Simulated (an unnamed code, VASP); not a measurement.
**Cross-check of BaS between VASP and the unnamed code**

Aim: how closely do two programs agree when they are given the same cell, functional and k mesh?

Method: plane waves, with VASP 6.6.1 beside it; band structure at PBE, band structure at LDA, spin-orbit coupling and band structure at r2SCAN, spin-orbit coupling, in the unnamed code.

## 1. Starting point

Symmetry: Fm-3m, No. 225, cubic system. Conventional cell: a = 6.388 Å, b = 6.388 Å, c = 6.388 Å, α = 90.00°, β = 90.00°, γ = 90.00°. Ba has 6 S at 3.19 Å nearest. Nearest to S lie 6 Ba at 3.19 Å. Farther neighbours and most contacts between anions are not listed.

Structure file:

```cif
data_structure
_symmetry_space_group_name_H-M 'P 1'
_symmetry_Int_Tables_number 1
_cell_length_a 4.5166
_cell_length_b 4.5166
_cell_length_c 4.5166
_cell_angle_alpha 60.000
_cell_angle_beta 60.000
_cell_angle_gamma 60.000
_cell_volume 65.15
loop_
_atom_site_label
_atom_site_type_symbol
_atom_site_fract_x
_atom_site_fract_y
_atom_site_fract_z
_atom_site_occupancy
Ba1 Ba 0.00000 0.00000 0.00000 1
S2 S 0.50000 0.50000 0.50000 1
```

## 2. VASP: band structure, PBE

Levels along a path test the potential and the projectors away from the mesh points.

Lines of VASP's logs that name or quote its potential files are left out.

Input file INCAR:

```
SYSTEM = BaS
PREC = Accurate
ENCUT = 350
EDIFF = 1E-06
NELM = 100
ISMEAR = 0
SIGMA = 0.03
LREAL = .FALSE.
ALGO = Normal
GGA = PE
NBANDS = 20
LORBIT = 11
LWAVE = .FALSE.
LCHARG = .FALSE.
KPAR = 4
LASPH = .TRUE.
```

Input file POSCAR:

```
BaS
1.0
    0.0000000000      3.1937500000      3.1937500000
    3.1937500000      0.0000000000      3.1937500000
    3.1937500000      3.1937500000      0.0000000000
Ba S
1 1
Direct
    0.0000000000      0.0000000000      0.0000000000
    0.5000000000      0.5000000000      0.5000000000
```

Input file KPOINTS:

```
Automatic mesh
0
Gamma
6 6 6
0 0 0
```

Input file KPOINTS_OPT:

```
Line mode
10
Line-mode
Reciprocal
  0.00000000   0.00000000   0.00000000 GAMMA
  0.50000000   0.00000000   0.50000000 X

  0.50000000   0.00000000   0.50000000 X
  0.50000000   0.25000000   0.75000000 W

  0.50000000   0.25000000   0.75000000 W
  0.37500000   0.37500000   0.75000000 K

  0.37500000   0.37500000   0.75000000 K
  0.00000000   0.00000000   0.00000000 GAMMA

  0.00000000   0.00000000   0.00000000 GAMMA
  0.50000000   0.50000000   0.50000000 L

  0.50000000   0.50000000   0.50000000 L
  0.62500000   0.25000000   0.62500000 U

  0.62500000   0.25000000   0.62500000 U
  0.50000000   0.25000000   0.75000000 W

  0.50000000   0.25000000   0.75000000 W
  0.50000000   0.50000000   0.50000000 L

  0.50000000   0.50000000   0.50000000 L
  0.37500000   0.37500000   0.75000000 K

  0.62500000   0.25000000   0.62500000 U
  0.50000000   0.00000000   0.50000000 X
```

The projector-augmented-wave data sets are Ba_sv and S (PBE family, release 64).

Command:

```console
$ mpirun -np 4 vasp_std
```

Numbers of over 12 decimals in the logs are rounded to 6 here.

Log:

```text
[banner, memory and clock lines left out]
running    4 mpi-ranks, on    1 nodes
 distrk:  each k-point on    1 cores,    4 groups
 distr:  one band on    1 cores,    1 groups

 POSCAR found type information on POSCAR BaS
 POSCAR found :  2 types and       2 ions
 LDA part: xc-table for (Slater+PW92), standard interpolation
 POSCAR, INCAR and KPOINTS ok, starting setup
 FFT: planning ... GRIDC
 FFT: planning ... GRID_SOFT
 FFT: planning ... GRID
 WAVECAR not read
 entering main loop
       N       E                     dE             d eps       ncg     rms          rms(c)
DAV:   1     0.616487109997E+02    0.61649E+02   -0.50999E+03   640   0.505E+02
DAV:   2    -0.730921542584E+01   -0.68958E+02   -0.63079E+02   848   0.126E+02
DAV:   3    -0.106144187803E+02   -0.33052E+01   -0.32772E+01   820   0.259E+01
DAV:   4    -0.106642517985E+02   -0.49833E-01   -0.49817E-01   804   0.329E+00
DAV:   5    -0.106654902911E+02   -0.12385E-02   -0.12385E-02   788   0.450E-01    0.480E+00
DAV:   6    -0.101673361985E+02    0.49815E+00   -0.40617E-01   712   0.368E+00    0.332E+00
DAV:   7    -0.101692101326E+02   -0.18739E-02   -0.16269E-01   848   0.181E+00    0.206E+00
DAV:   8    -0.101844857710E+02   -0.15276E-01   -0.21966E-02   764   0.859E-01    0.372E-01
DAV:   9    -0.101830014590E+02    0.14843E-02   -0.26921E-03   760   0.298E-01    0.126E-01
DAV:  10    -0.101838665726E+02   -0.86511E-03   -0.11148E-03   660   0.161E-01    0.241E-02
DAV:  11    -0.101838854431E+02   -0.18870E-04   -0.42838E-05   808   0.313E-02    0.957E-03
DAV:  12    -0.101838868958E+02   -0.14527E-05   -0.40761E-06   712   0.972E-03    0.512E-03
DAV:  13    -0.101838864534E+02    0.44239E-06   -0.10210E-06   708   0.482E-03
   1 F= -.10183886E+02 E0= -.10183886E+02  d E =-.324593E-15
 Start KPOINTS_OPT (optional k-point list driver)
k-point batch [1-16\100]
       N       E                     dE             ncg
DAV:   1    -0.835678643637E+03   -0.54407E+04      640
DAV:   2    -0.186091617651E+04   -0.10252E+04      820
DAV:   3    -0.190792707922E+04   -0.47011E+02      856
DAV:   4    -0.190862318655E+04   -0.69611E+00      748
DAV:   5    -0.190863937722E+04   -0.16191E-01      832
DAV:   6    -0.190863983750E+04   -0.46028E-03      780
DAV:   7    -0.190863985210E+04   -0.14600E-04      796
DAV:   8    -0.190863985255E+04   -0.44661E-06      520
[...]
k-point batch [97-100\100]
       N       E                     dE             ncg
DAV:   1     0.468356686905E+04   -0.19700E+04      160
DAV:   2     0.444443253975E+04   -0.23913E+03      204
DAV:   3     0.443406648989E+04   -0.10366E+02      200
DAV:   4     0.443386426175E+04   -0.20223E+00      200
DAV:   5     0.443385866701E+04   -0.55947E-02      204
DAV:   6     0.443385850506E+04   -0.16195E-03      188
DAV:   7     0.443385849986E+04   -0.51938E-05      228
DAV:   8     0.443385849972E+04   -0.14823E-06      140
```

OUTCAR, selected parts (step 2):

```text
ion  position               nearest neighbor table
   1  0.000  0.000  0.000-   2 3.19   2 3.19   2 3.19   2 3.19   2 3.19   2 3.19
   2  0.500  0.500  0.500-   1 3.19   1 3.19   1 3.19   1 3.19   1 3.19   1 3.19

  LATTYP: Found a face centered cubic cell.
 ALAT       =     6.3875000000

 Subroutine GETGRP returns: Found 48 space group operations
 (whereof 48 operations were pure point group operations)

The static configuration has the point symmetry O_h .

 Found     16 irreducible k-points:

   k-points           NKPTS =     16   k-points in BZ     NKDIM =     16   number of bands    NBANDS=     20

   dimension x,y,z NGX =    28 NGY =   28 NGZ =   28
   dimension x,y,z NGXF=    56 NGYF=   56 NGZF=   56

   ENCUT  =  350.0 eV  25.72 Ry    5.07 a.u.   6.89  6.89  6.89*2*pi/ulx,y,z

   NELECT =      16.0000    total number of electrons

 k-points in reciprocal lattice and weights: Automatic mesh
   0.00000000  0.00000000  0.00000000       0.005
   0.16666667  0.00000000  0.00000000       0.037
   0.33333333  0.00000000  0.00000000       0.037
   0.50000000  0.00000000  0.00000000       0.019
   0.16666667  0.16666667  0.00000000       0.028
   0.33333333  0.16666667  0.00000000       0.111
   0.50000000  0.16666667  0.00000000       0.111
  -0.33333333  0.16666667  0.00000000       0.111
  -0.16666667  0.16666667  0.00000000       0.056
[...]
-0.33333333  0.33333333  0.16666667       0.111
  -0.33333333  0.50000000  0.16666667       0.056

 average (electrostatic) potential at core
       1 -36.7275       2 -87.6774

 E-fermi :   1.6112

 k-point     1 :       0.0000    0.0000    0.0000
  band No.  band energies     occupation
    ...
      4      -9.6747      2.00000
      5      -8.9067      2.00000
      6       1.4544      2.00000
      7       1.4544      2.00000
      8       1.4544      2.00000
      9       5.0512      0.00000
     10       5.3227      0.00000
     11       5.3227      0.00000
     12       5.3227      0.00000
     13       6.2489      0.00000
    ...

 k-point     2 :       0.1667    0.0000    0.0000
  band No.  band energies     occupation
    ...
      4      -9.6844      2.00000
      5      -8.4307      2.00000
      6       0.8025      2.00000
      7       1.1110      2.00000
      8       1.1110      2.00000
      9       5.3649      0.00000
     10       5.7312      0.00000
     11       5.7312      0.00000
     12       6.0256      0.00000
     13       7.0269      0.00000
    ...

 k-point     3 :       0.3333    0.0000    0.0000
  band No.  band energies     occupation
    ...
      4      -9.7036      2.00000
      5      -7.8806      2.00000
      6      -0.1122      2.00000
      7       0.5838      2.00000
      8       0.5838      2.00000
      9       5.9211      0.00000
     10       6.8178      0.00000
     11       6.8178      0.00000
     12       7.4793      0.00000
     13       8.7800      0.00000
    ...

  Total        0.5865870      0.5865870      0.5865870      0.0000000      0.0000000      0.0000000
  in kB       14.4248162     14.4248162     14.4248162      0.0000000      0.0000000      0.0000000
  external PRESSURE =      14.4248162 kB  Pullay stress =       0.0000000 kB

  energy-cutoff  :      350.00
  volume of cell :       65.15
      direct lattice vectors                 reciprocal lattice vectors
     0.000000000  3.193750000  3.193750000    -0.156555773  0.156555773  0.156555773
     3.193750000  0.000000000  3.193750000     0.156555773 -0.156555773  0.156555773
     3.193750000  3.193750000  0.000000000     0.156555773  0.156555773 -0.156555773

 POSITION                                       TOTAL-FORCE (eV/Angst)
 -----------------------------------------------------------------------------------
      0.00000      0.00000      0.00000         0.000000      0.000000      0.000000
      3.19375      3.19375      3.19375        -0.000000      0.000000     -0.000000
 -----------------------------------------------------------------------------------
    total drift:                                0.000000      0.000000      0.000000

  FREE ENERGIE OF THE ION-ELECTRON SYSTEM (eV)
  ---------------------------------------------------
  free  energy   TOTEN  =       -10.1838864534 eV

  energy  without entropy=      -10.1838864534  energy(sigma->0) =      -10.18388645

 total charge
# of ion       s       p       d       tot
------------------------------------------
    1        2.010   5.619   0.278   7.907
    2        1.321   2.428   0.000   3.749
--------------------------------------------------
tot          3.332   8.048   0.278  11.657

[... 3 further parts left out ...]
```

Harder data sets than Ba_sv exist (the GW ones), and pressures, volumes and forces can shift noticeably with them.

## 3. The unnamed code: band structure, PBE

The unnamed code runs on its default PAW (the set named soft_2) files.

The same cell, functional, mesh and smearing now go to the unnamed code, which takes its cutoff from its data sets.

Input file input.yaml:

```yaml
crystal:
  lattice:
    - [0.0, 3.19375, 3.19375]
    - [3.19375, 0.0, 3.19375]
    - [3.19375, 3.19375, 0.0]
  atoms:
    - { symbol: Ba, position: [0.0, 0.0, 0.0] }
    - { symbol: S, position: [0.5, 0.5, 0.5] }
hamiltonian:
  xc: pbe
  pseudopotentials: { kind: paw }
kpoints:
  mp_grid: { grid: [6, 6, 6] }
  band_path:
    path:
      - [0.0, 0.0, 0.0]
      - [0.16667, 0.0, 0.16667]
      - [0.33333, 0.0, 0.33333]
      - [0.5, 0.0, 0.5]
      - [0.5, 0.08333, 0.58333]
      - [0.5, 0.19444, 0.69444]
      - [0.5, 0.25, 0.75]
      - [0.45833, 0.29167, 0.75]
      - [0.40278, 0.34722, 0.75]
      - [0.375, 0.375, 0.75]
      - [0.20833, 0.20833, 0.41667]
      - [0.08333, 0.08333, 0.16667]
      - [0.0, 0.0, 0.0]
      - [0.22222, 0.22222, 0.22222]
      - [0.38889, 0.38889, 0.38889]
      - [0.51389, 0.47222, 0.51389]
      - [0.55556, 0.38889, 0.55556]
      - [0.61111, 0.27778, 0.61111]
      - [0.61111, 0.25, 0.63889]
      - [0.56944, 0.25, 0.68056]
      - [0.51389, 0.25, 0.73611]
      - [0.5, 0.27778, 0.72222]
      - [0.5, 0.38889, 0.61111]
      - [0.5, 0.47222, 0.52778]
      - [0.48611, 0.48611, 0.52778]
      - [0.43056, 0.43056, 0.63889]
      - [0.38889, 0.38889, 0.72222]
      - [0.59722, 0.19444, 0.59722]
      - [0.55556, 0.11111, 0.55556]
      - [0.5, 0.0, 0.5]
    npoints: 1
scf:
  occupations: { method: gaussian, width: 0.03 }
  n_extra_bands: 7
output:
  forces: true
  stress: true
  eigenvalues: true
```

Command:

```console
$ dft run input.yaml --threads 2 --pin off --max-ram 4608MiB --backend cpu --events-out ev --progress --plain --runs-dir out
```

Log:

```text
scf.n_extra_bands = 7 over 8 filled bands (N_el = 16.0): the run solves 15 bands
Engine: dft, aarch64-unknown-linux-gnu
Pseudopotentials: kind: paw
Pseudopotential: Ba, paw, valence charge 10, recommended cutoff 420 eV (normal), Ba.paw
Pseudopotential: S, paw, valence charge 6, recommended cutoff 420 eV (normal), S.paw
Functional definition: PBE
  parameter kappa = 0.804
  parameter beta = 0.066725
  exchange = pbe_x(kappa = kappa, mu = beta*pi^2/3)
  correlation = pbe_c(beta = beta)
Crystal: 2 atoms, lattice volume = 65.153 Å³
Basis set: ecut = 420 eV, 1243 PW (Γ), exchange–correlation on 64×64×64 points (8 copies of the dense FFT grid, shifted against one another)
Bands: 15, of which v1, the nominal top of the filled ones, is band 8 counted from 1 (7 counted from 0)
Symmetry: 48 space group operations
Space group: Fm-3m (ITA 225), of the structure as read, at distance tolerance 4.0e-5 Å
k-points: 16 of 216
Non-local potential: Ba, projectors of the file, l = 0: 3, l = 1: 2, l = 2: 2, l = 3: 2
Non-local potential: S, projectors of the file, l = 0: 2, l = 1: 2, l = 2: 2
PAW form: soft (Blöchl's): semilocal exchange-correlation on the pseudo side does not see the compensation charge
PAW one-centre angular grid: Ba, 194 points (default); XC on 64 Gauss nodes
PAW one-centre angular grid: S, 110 points (default); XC on 64 Gauss nodes
Initial density: superposition of atomic densities (neutral atoms: chi_scale 0, normalization atom), corrected by the library's trained network
Initial wavefunctions: pseudopotential atomic-orbital guess
Functional: x = pbe(κ = 0.804, μ = 0.219515), c = pbe(β = 0.066725)
SCF iter   1: F=—  HF=-6855.861020 eV  |F-HF|=—  |Δ(HF+E_count)|=         —  Δρ=6.34e-4  dr2=6.19e-4  ethr=1.77e-3  ⟨swp⟩=10.1  Hψ=2001  notcnv=0  defer=3
preconditioner: auto → none  [insulator: Δε(μ)=2.178 eV  Ē_g=13.042 eV  σ=0.030 eV  W_gap=1.00  n_scr=14 (ndim 8)  ℏωp=17.2 eV  f_vac=0.000  D(μ)=0.00/eV (n_scr^D=0)  ε∞_Penn≈2.7]
SCF iter   2: F=—  HF=-6855.860775 eV  |F-HF|=—  |Δ(HF+E_count)|=   2.45e-4  Δρ=2.12e-4  dr2=3.11e-5  ethr=3.87e-6  ⟨swp⟩=2.4  Hψ=503  notcnv=0  defer=22
SCF iter   3: F=—  HF=-6855.860785 eV  |F-HF|=—  |Δ(HF+E_count)|=   9.81e-6  Δρ=9.72e-5  dr2=4.52e-6  ethr=1.95e-7  ⟨swp⟩=2.1  Hψ=273  notcnv=0  defer=22
SCF iter   4: F=—  HF=-6855.860788 eV  |F-HF|=—  |Δ(HF+E_count)|=   3.29e-6  Δρ=3.88e-5  dr2=2.08e-6  ethr=2.82e-8  ⟨swp⟩=2.0  Hψ=278  notcnv=0  defer=22
SCF iter   5: F=—  HF=-6855.860788 eV  |F-HF|=—  |Δ(HF+E_count)|=   2.51e-7  Δρ=9.55e-6  dr2=1.23e-7  ethr=1.30e-8  ⟨swp⟩=2.0  Hψ=255  notcnv=0  defer=22
SCF iter   6: F=-6855.860788 eV  HF=-6855.860788 eV  |F-HF|=3.53e-10  |Δ(HF+E_count)|=   2.69e-9  Δρ=1.09e-6  dr2=1.41e-9  ethr=6.25e-10  ⟨swp⟩=9.1  Hψ=1289  notcnv=0
SCF 1 converged in 6 iterations: F = -6855.860788 eV  dr2 = 1.41e-9
  greatest PAW one-centre occupation: 0.955 electrons in one spin orbital (limit 2), on the Ba atom at site 0 (counted from 0), in its partial waves of l = 0
NSCF: frozen V_eff on 30 k-points
SCF converged after 6 iterations
Free energy (F): -6855.860788 eV
Harris-Foulkes:  -6855.860788 eV  (|F-HF|=3.53e-10)
Internal energy: -6855.860788 eV  (E = F + TS)
E sigma→0 (E₀):  -6855.860788 eV
Fermi energy:    6.893512 eV
--- Per-component energies (eV) ---
  E_band       = -50.913930
  E_kinetic    = 276.533466
  E_local      = -402.117206  (includes V_loc(G=0)·N_el)
  E_nonlocal   = 85.192193
  E_hartree    = 127.587167
  E_xc         = -266.704175
  E_vxc        = -224.986612  (∫ρ·V_xc dr)
  E_paw        = -5826.114668  (= ΣΔE_a)
  E_vpaw       = -40.710563  (= ΣTr[D̂ρ^β])
  E_aug_tail   = -0.000000  (compensation charges beyond the density's cutoff)
  E_ewald      = -850.237565
  E_smearing   = -0.000000  (= −TS)
  E_closure    = -0.000000  (closes the sum)
  Σ components = -6855.860788   (vs F -6855.860788, Δ=0.00e0)
--- Forces (eV/Å), atoms counted from 1 ---
  atom   1  Ba    -0.00000000    -0.00000000     0.00000000
  atom   2  S      0.00000000    -0.00000000     0.00000000
  max |Σ_I F_I| component: 8.61e-30 eV/Å
--- Stress (GPa, compression-positive) ---
        0.835944      -0.000000      -0.000000
        0.000000       0.835944       0.000000
        0.000000      -0.000000       0.835944
  P = ⅓ Tr σ = 0.8359 GPa (8.359 kbar)
--- Band table (eV; the first three rows and the last of 16) ---
  k-point 0: bands = [... 4 lower, -4.4987, 5.7906, 5.7906, 5.7906, 9.4800, 9.7568, 9.7568, 9.7568, ... 3 higher]
  k-point 1: bands = [... 4 lower, -4.0097, 5.1718, 5.4757, 5.4757, 9.7562, 10.1428, 10.1428, 10.4391, ... 3 higher]
  k-point 2: bands = [... 4 lower, -3.4600, 4.2930, 4.9827, 4.9827, 10.2545, 11.1866, 11.1866, 11.8978, ... 3 higher]
  k-point 15: bands = [... 4 lower, -3.9748, 4.9473, 5.3350, 5.4636, 9.0414, 11.2951, 12.0527, 12.8147, ... 3 higher]
```

The job ended after 1.2 s (2 threads of Arm Neoverse V1, shared host; peak memory 0.3 GiB; 2.3 s of CPU time).

Reading the cycles: dr2 is the Hartree energy of the density residual (eV), the measure of convergence; HF is the Harris–Foulkes estimate of the energy, which meets the free energy F at convergence.

## 4. Comparison

Known differences besides the PAW data sets themselves: the cutoff is 420 eV in the unnamed code and 350 eV in VASP. Total energies have different zeros and are not compared.

Both answers:

```
                     quantity  unnamed  VASP  difference
               pressure (GPa)    0.84   1.44       -0.61
gap over the path points (eV)   2.206  2.107      +0.099
```

Levels at points of the path, from each program's valence-band top (eV; 3 filled, then empty):

```
k (reciprocal lattice)                           unnamed                              VASP
     0.000 0.000 0.000     0.00 0.00 0.00 3.69 3.97 3.97     0.00 0.00 0.00 3.60 3.87 3.87
     0.167 0.000 0.167  -0.96 -0.10 -0.10 3.33 4.34 4.84  -1.01 -0.12 -0.12 3.25 4.25 4.79
     0.333 0.000 0.333  -1.05 -0.14 -0.14 2.52 5.30 5.66  -1.13 -0.17 -0.17 2.42 5.24 5.59
     0.500 0.000 0.500  -0.45 -0.10 -0.10 2.21 6.03 6.12  -0.52 -0.14 -0.14 2.11 5.93 6.02
     0.500 0.083 0.583  -0.45 -0.37 -0.18 2.50 6.12 6.58  -0.53 -0.41 -0.23 2.41 6.04 6.50
     0.500 0.194 0.694  -0.96 -0.45 -0.37 3.57 5.09 6.31  -1.02 -0.52 -0.43 3.54 5.11 6.24
     0.500 0.250 0.750  -1.06 -0.42 -0.42 4.30 4.30 6.37  -1.12 -0.49 -0.49 4.29 4.29 6.29
     0.458 0.292 0.750  -1.02 -0.45 -0.43 3.79 4.90 6.41  -1.08 -0.52 -0.50 3.76 4.91 6.34
     0.403 0.347 0.750  -0.91 -0.53 -0.46 3.40 5.71 6.62  -0.97 -0.58 -0.54 3.35 5.75 6.55
     0.375 0.375 0.750  -0.88 -0.55 -0.47 3.34 5.92 6.67  -0.95 -0.61 -0.54 3.29 5.96 6.60
```

Among the levels compared (up to four filled and three empty ones at each point), filled levels agree within 82 meV and empty ones within 99 meV.

(Part 1 of 2 ends here.)

[Lines on the potential files, build, host, timing and source positions are cut from VASP's logs without a mark.]

[Logs are printed without paths, hosts, clocks, repeated set-up lines and the standing remarks that a program may print on its own settings, such as how far it seeks lower states.]

[Hosts, paths, dates, database ids (printed as entryN), source tags and the programs' standing remarks are cut or masked in the printed files.]
